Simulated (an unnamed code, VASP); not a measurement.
**BiB2P in VASP and in the unnamed code**

INCAR

```
SYSTEM = BiB2P
  ALGO = Fast
  EDIFF = 1E-7
  ENCUT = 520
  GGA = PE
  ISIF = 2
  ISMEAR = 0
  LASPH = .True.
  LCHARG = .False.
  LREAL = .False.
  LWAVE = .False.
  NBANDS = 21
  NELM = 100
  PREC = Accurate
  SIGMA = 0.02
```

Contents of KPOINTS:

```
k-points
0
Gamma
  10 10 8
  0 0 0
```

File POSCAR:

```
BiB2P
1.0
    3.5269711954      0.0000000000      0.0000000000
    0.0000000000      3.5269711954      0.0000000000
    0.0000000000      0.0000000000      5.1404131325
B P Bi
2 1 1
Direct
    0.5000000000      0.0000000000      0.7728585659
    0.0000000000      0.5000000000      0.2271414341
    0.0000000000      0.0000000000      0.0000000000
    0.5000000000      0.5000000000      0.5000000000
```

Input for the unnamed code:

```yaml
crystal:
  lattice:
    - [3.5269711954, 0.0, 0.0]
    - [0.0, 3.5269711954, 0.0]
    - [0.0, 0.0, 5.1404131325]
  atoms:
    - { symbol: B, position: [0.5, 0.0, 0.7728585659] }
    - { symbol: B, position: [0.0, 0.5, 0.2271414341] }
    - { symbol: P, position: [0.0, 0.0, 0.0] }
    - { symbol: Bi, position: [0.5, 0.5, 0.5] }
basis:
  ecutwfc: 420
kpoints:
  mp_grid: { grid: [10, 10, 8] }
hamiltonian:
  xc: pbe
scf:
  occupations: { method: gaussian, width: 0.02 }
output:
  forces: true
  stress: true
  eigenvalues: true
```

Alike in both runs: task single point; functional PBE; k mesh 10 × 10 × 8; occupations gaussian, width 0.02 eV; no spin polarisation.

|  | VASP | unnamed code |
| --- | --- | --- |
| version | VASP 6.6.1 | unnamed code |
| potentials or method | VASP PAW PBE potentials, release 64 (B, P, Bi_d) | scalar-relativistic, plane waves, PAW |
| plane-wave cutoff (eV) | 520 | 420 |
| valence electrons in the cell | 26 | 26 |

|  | VASP | unnamed code | unnamed code less VASP |
| --- | --- | --- | --- |
| gap on the k mesh at the Fermi level (eV) | 0.58 | 0.58 | +0.006 |
| least direct gap on the mesh (eV) | 0.76 | 0.76 | +0.002 |
| pressure (GPa) | 0.4 | 0.5 | +0.12 |
| largest component of the traceless stress (GPa) | 1.73 | 1.72 | -0.007 |
| rms of the force components (eV/Å) | 0.767 | 0.768 | +0.0011 |

Atom by atom the forces differ by 0.001 eV/Å (rms over components).

Caveats: spin-orbit coupling is left out, which as a rule narrows the gap of such compounds by several tenths of an eV; forces of over 1 eV/Å show positions far from the minimum, so gaps and moduli don't describe the material at rest. A k mesh can miss the band edges.
